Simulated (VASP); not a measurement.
# ZnSe (Stilleite): optical spectrum, part 3 of 3

What does the band structure of ZnSe (Stilleite) give for its optical response? The cell is of the zinc-blende type, one of the forms listed for this formula. The start is a cell from a database of measured crystal structures.

VASP 6.6.1, plane waves and PAW; the level of theory is named at each step.

So far, gap on the k-mesh (eV): step 2 (ground state) 1.29; step 3 (spectrum) 1.29. Also mean electronic dielectric tensor with local fields: step 4 (static response with local fields) 7.35.

## 5. Spectrum at r2SCAN

This step: r2SCAN; plane waves and PAW (Se, Zn) (VASP 6.6.1).

The spectrum is made again with r2SCAN.

Input file INCAR:

```
SYSTEM = ZnSe
PREC = Accurate
ENCUT = 400
EDIFF = 1E-07
NELM = 100
ISMEAR = 0
SIGMA = 0.05
LREAL = .FALSE.
ALGO = Normal
METAGGA = R2SCAN
LASPH = .TRUE.
NBANDS = 32
LWAVE = .FALSE.
LCHARG = .FALSE.
KPAR = 4
LOPTICS = .TRUE.
NEDOS = 2000
CSHIFT = 0.15
```

Input file POSCAR:

```
ZnSe
1.0
    0.0000000000      2.8338000000      2.8338000000
    2.8338000000      0.0000000000      2.8338000000
    2.8338000000      2.8338000000      0.0000000000
Se Zn
1 1
Direct
    0.7500000000      0.7500000000      0.7500000000
    0.0000000000      0.0000000000      0.0000000000
```

Input file KPOINTS:

```
Automatic mesh
0
Gamma
11 11 11
0 0 0
```

PAW data sets: Se and Zn (PBE family, release 64).

Command:

```bash
mpirun -np 4 vasp_std
```

The program printed:

```text
[banner, memory and clock lines left out]
running    4 mpi-ranks, on    1 nodes
 distrk:  each k-point on    1 cores,    4 groups
 distr:  one band on    1 cores,    1 groups

 POSCAR found type information on POSCAR SeZn
 POSCAR found :  2 types and       2 ions
|                                                                             |
|               ----> ADVICE to this user running VASP <----                  |
|                                                                             |
|     You enforced a specific xc type in the INCAR file but a different       |
|     [... a line on the potential file left out ...]
|     I HOPE YOU KNOW WHAT YOU ARE DOING!                                     |
|                                                                             |

 LDA part: xc-table for (None), standard interpolation
 POSCAR, INCAR and KPOINTS ok, starting setup
 FFT: planning ... GRIDC
 FFT: planning ... GRID_SOFT
 FFT: planning ... GRID
 WAVECAR not read
 entering main loop
       N       E                     dE             d eps       ncg     rms          rms(c)
DAV:   1     0.913987183706E+02    0.91399E+02   -0.60728E+03  3744   0.549E+02
DAV:   2    -0.171841662834E+02   -0.10858E+03   -0.94995E+02  3688   0.169E+02
DAV:   3    -0.275598938025E+02   -0.10376E+02   -0.10205E+02  4424   0.468E+01
DAV:   4    -0.276833840171E+02   -0.12349E+00   -0.12343E+00  4104   0.538E+00
DAV:   5    -0.276836035529E+02   -0.21954E-03   -0.21953E-03  4304   0.216E-01    0.503E+00
DAV:   6    -0.249195487048E+02    0.27641E+01   -0.52000E-01  3712   0.159E+01    0.463E+00
DAV:   7    -0.248889258933E+02    0.30623E-01   -0.20030E-01  4224   0.425E+00    0.225E+00
DAV:   8    -0.249014090211E+02   -0.12483E-01   -0.21952E-02  4264   0.826E-01    0.547E-01
DAV:   9    -0.249028330688E+02   -0.14240E-02   -0.29489E-03  4304   0.819E-01    0.116E-01
DAV:  10    -0.249029953419E+02   -0.16227E-03   -0.71741E-04  4096   0.165E-01    0.634E-02
DAV:  11    -0.249029493531E+02    0.45989E-04   -0.23118E-04  4520   0.268E-01    0.429E-02
DAV:  12    -0.249029465261E+02    0.28270E-05   -0.60889E-05  4384   0.130E-01    0.112E-02
DAV:  13    -0.249029526322E+02   -0.61061E-05   -0.66673E-06  4664   0.269E-02    0.429E-03
DAV:  14    -0.249029548565E+02   -0.22243E-05   -0.10236E-06  4048   0.475E-03    0.148E-03
DAV:  15    -0.249029554714E+02   -0.61489E-06   -0.20340E-08  2872   0.111E-03    0.509E-04
DAV:  16    -0.249029552459E+02    0.22551E-06   -0.17365E-08  2280   0.137E-03    0.191E-04
DAV:  17    -0.249029552156E+02    0.30307E-07   -0.72119E-10  2152   0.272E-04
   1 F= -.24902955E+02 E0= -.24902955E+02  d E =-.128644E-10
 optical routines
 imaginary and real dielectric function
 direction            1
 direction            2
 direction            3
```

Run time: 37 s. Hardware: 4 MPI ranks of Intel Xeon 6975P-C (Granite Rapids), shared host; peak memory 0.87 GiB.

From OUTCAR (step 5):

```text
   NELECT =      18.0000    total number of electrons

 E-fermi :   1.4943

 k-point     1 :       0.0000    0.0000    0.0000
  band No.  band energies     occupation
    ...
      5      -4.9842      2.00000
      6      -4.9842      2.00000
      7       1.2980      2.00000
      8       1.2980      2.00000
      9       1.2980      2.00000
     10       3.1636      0.00000
     11       7.6128      0.00000
     12       7.6130      0.00000
     13       7.6130      0.00000
     14      11.8868      0.00000
    ...

  Total       -0.0906268     -0.0906268     -0.0906268      0.0000000      0.0000000      0.0000000
  in kB       -3.1902871     -3.1902871     -3.1902871      0.0000000      0.0000000      0.0000000
  external PRESSURE =      -3.1902871 kB  Pullay stress =       0.0000000 kB

 POSITION                                       TOTAL-FORCE (eV/Angst)
 -----------------------------------------------------------------------------------
      4.25070      4.25070      4.25070        -0.000000     -0.000000      0.000000
      0.00000      0.00000      0.00000         0.000000      0.000000     -0.000000
 -----------------------------------------------------------------------------------
    total drift:                               -0.000005     -0.000005     -0.000006

  FREE ENERGIE OF THE ION-ELECTRON SYSTEM (eV)
  ---------------------------------------------------
  free  energy   TOTEN  =       -24.9029552156 eV

  energy  without entropy=      -24.9029552156  energy(sigma->0) =      -24.90295522

 plasma frequency squared (from intraband transitions) (eV^2)
  --------------------------------------------------------------------------------------
       0.000       0.000      -0.000
       0.000       0.000      -0.000
       0.000      -0.000       0.000

[... 8 parts as in an earlier step ...]

[... 8 further parts left out ...]
```

The PAW data sets were made with PBE, which is usual practice but a small mismatch for other functionals.

Numbers from this step:

```
free energy (TOTEN)            : -24.90 eV
Fermi energy                   : 1.494 eV
pressure                       : -0.3190 GPa
gap on the k-mesh              : 1.866 eV
least direct gap on the k-mesh : 1.866 eV
```

The imaginary dielectric function, xx has structure finer than the step of the table below, so its rows give means over 1 eV, whole bins alone (the curve runs from 0 to 25.0 eV). Peaks (eV: height): 3.9: 6.07, 4.5: 7.59, 5.8: 12.9, 7.5: 8.25.

Absorption under the direct gap is the tail of the CSHIFT broadening, and fine structure depends on the mesh. The imaginary dielectric function, xx by photon energy; means over each step:

| photon energy (eV) | imaginary dielectric function, xx |
| --- | --- |
| 1 | 0.0939 |
| 2 | 0.626 |
| 3 | 1.78 |
| 4 | 4.87 |
| 5 | 6.73 |
| 6 | 11.6 |
| 7 | 6.72 |
| 8 | 6.60 |
| 9 | 3.69 |
| 10 | 2.37 |
| 11 | 1.97 |
| 12 | 1.37 |
| 13 | 1.05 |
| 14 | 0.831 |
| 15 | 0.586 |
| 16 | 0.487 |
| 17 | 0.499 |
| 18 | 0.420 |
| 19 | 0.373 |
| 20 | 0.359 |
| 21 | 0.340 |
| 22 | 0.289 |
| 23 | 0.237 |
| 24 | 0.206 |

Table of real dielectric function, xx by photon energy:

| photon energy (eV) | real dielectric function, xx |
| --- | --- |
| 0 | 6.50 |
| 1 | 6.75 |
| 2 | 7.27 |
| 3 | 8.43 |
| 4 | 7.47 |
| 5 | 7.79 |
| 6 | 3.41 |
| 7 | 0.112 |
| 8 | -2.05 |
| 9 | -2.79 |
| 10 | -1.53 |
| 11 | -1.51 |
| 12 | -0.881 |
| 13 | -0.836 |
| 14 | -0.537 |
| 15 | -0.320 |
| 16 | -0.0222 |
| 17 | -0.0391 |
| 18 | 0.168 |
| 19 | 0.204 |
| 20 | 0.283 |
| 21 | 0.344 |
| 22 | 0.317 |
| 23 | 0.390 |
| 24 | 0.454 |

## 6. Outcome

- PBE, independent particles: eps xx at zero frequency 7.70, centre of weight of eps2 xx, over the range kept, at 7.14 eV, mesh 11×11×11
- r2SCAN, independent particles: eps xx at zero frequency 6.50, centre of weight of eps2 xx, over the range kept, at 7.80 eV, mesh 11×11×11
- PBE, with local fields: eps 7.35, 7.35, 7.35

What this shows: Local fields, and the bands above those summed, take the mean static value from 7.70 to 7.35. Excitons and quasiparticle shifts are absent, so the onset can't be set against measurement and its shape can differ. Spin-orbit coupling is left out; with Se and Zn in the cell it can split or shift band edges, by an amount that depends on which atoms form them and isn't tested here.

[Lines on the potential files, build, host, timing and source positions are cut from VASP's logs without a mark.]

[Logs are printed without paths, hosts, clocks, repeated set-up lines and the standing remarks that a program may print on its own settings, such as how far it seeks lower states.]

[Hosts, paths, dates, database ids (printed as entryN), source tags and the programs' standing remarks are cut or masked in the printed files.]
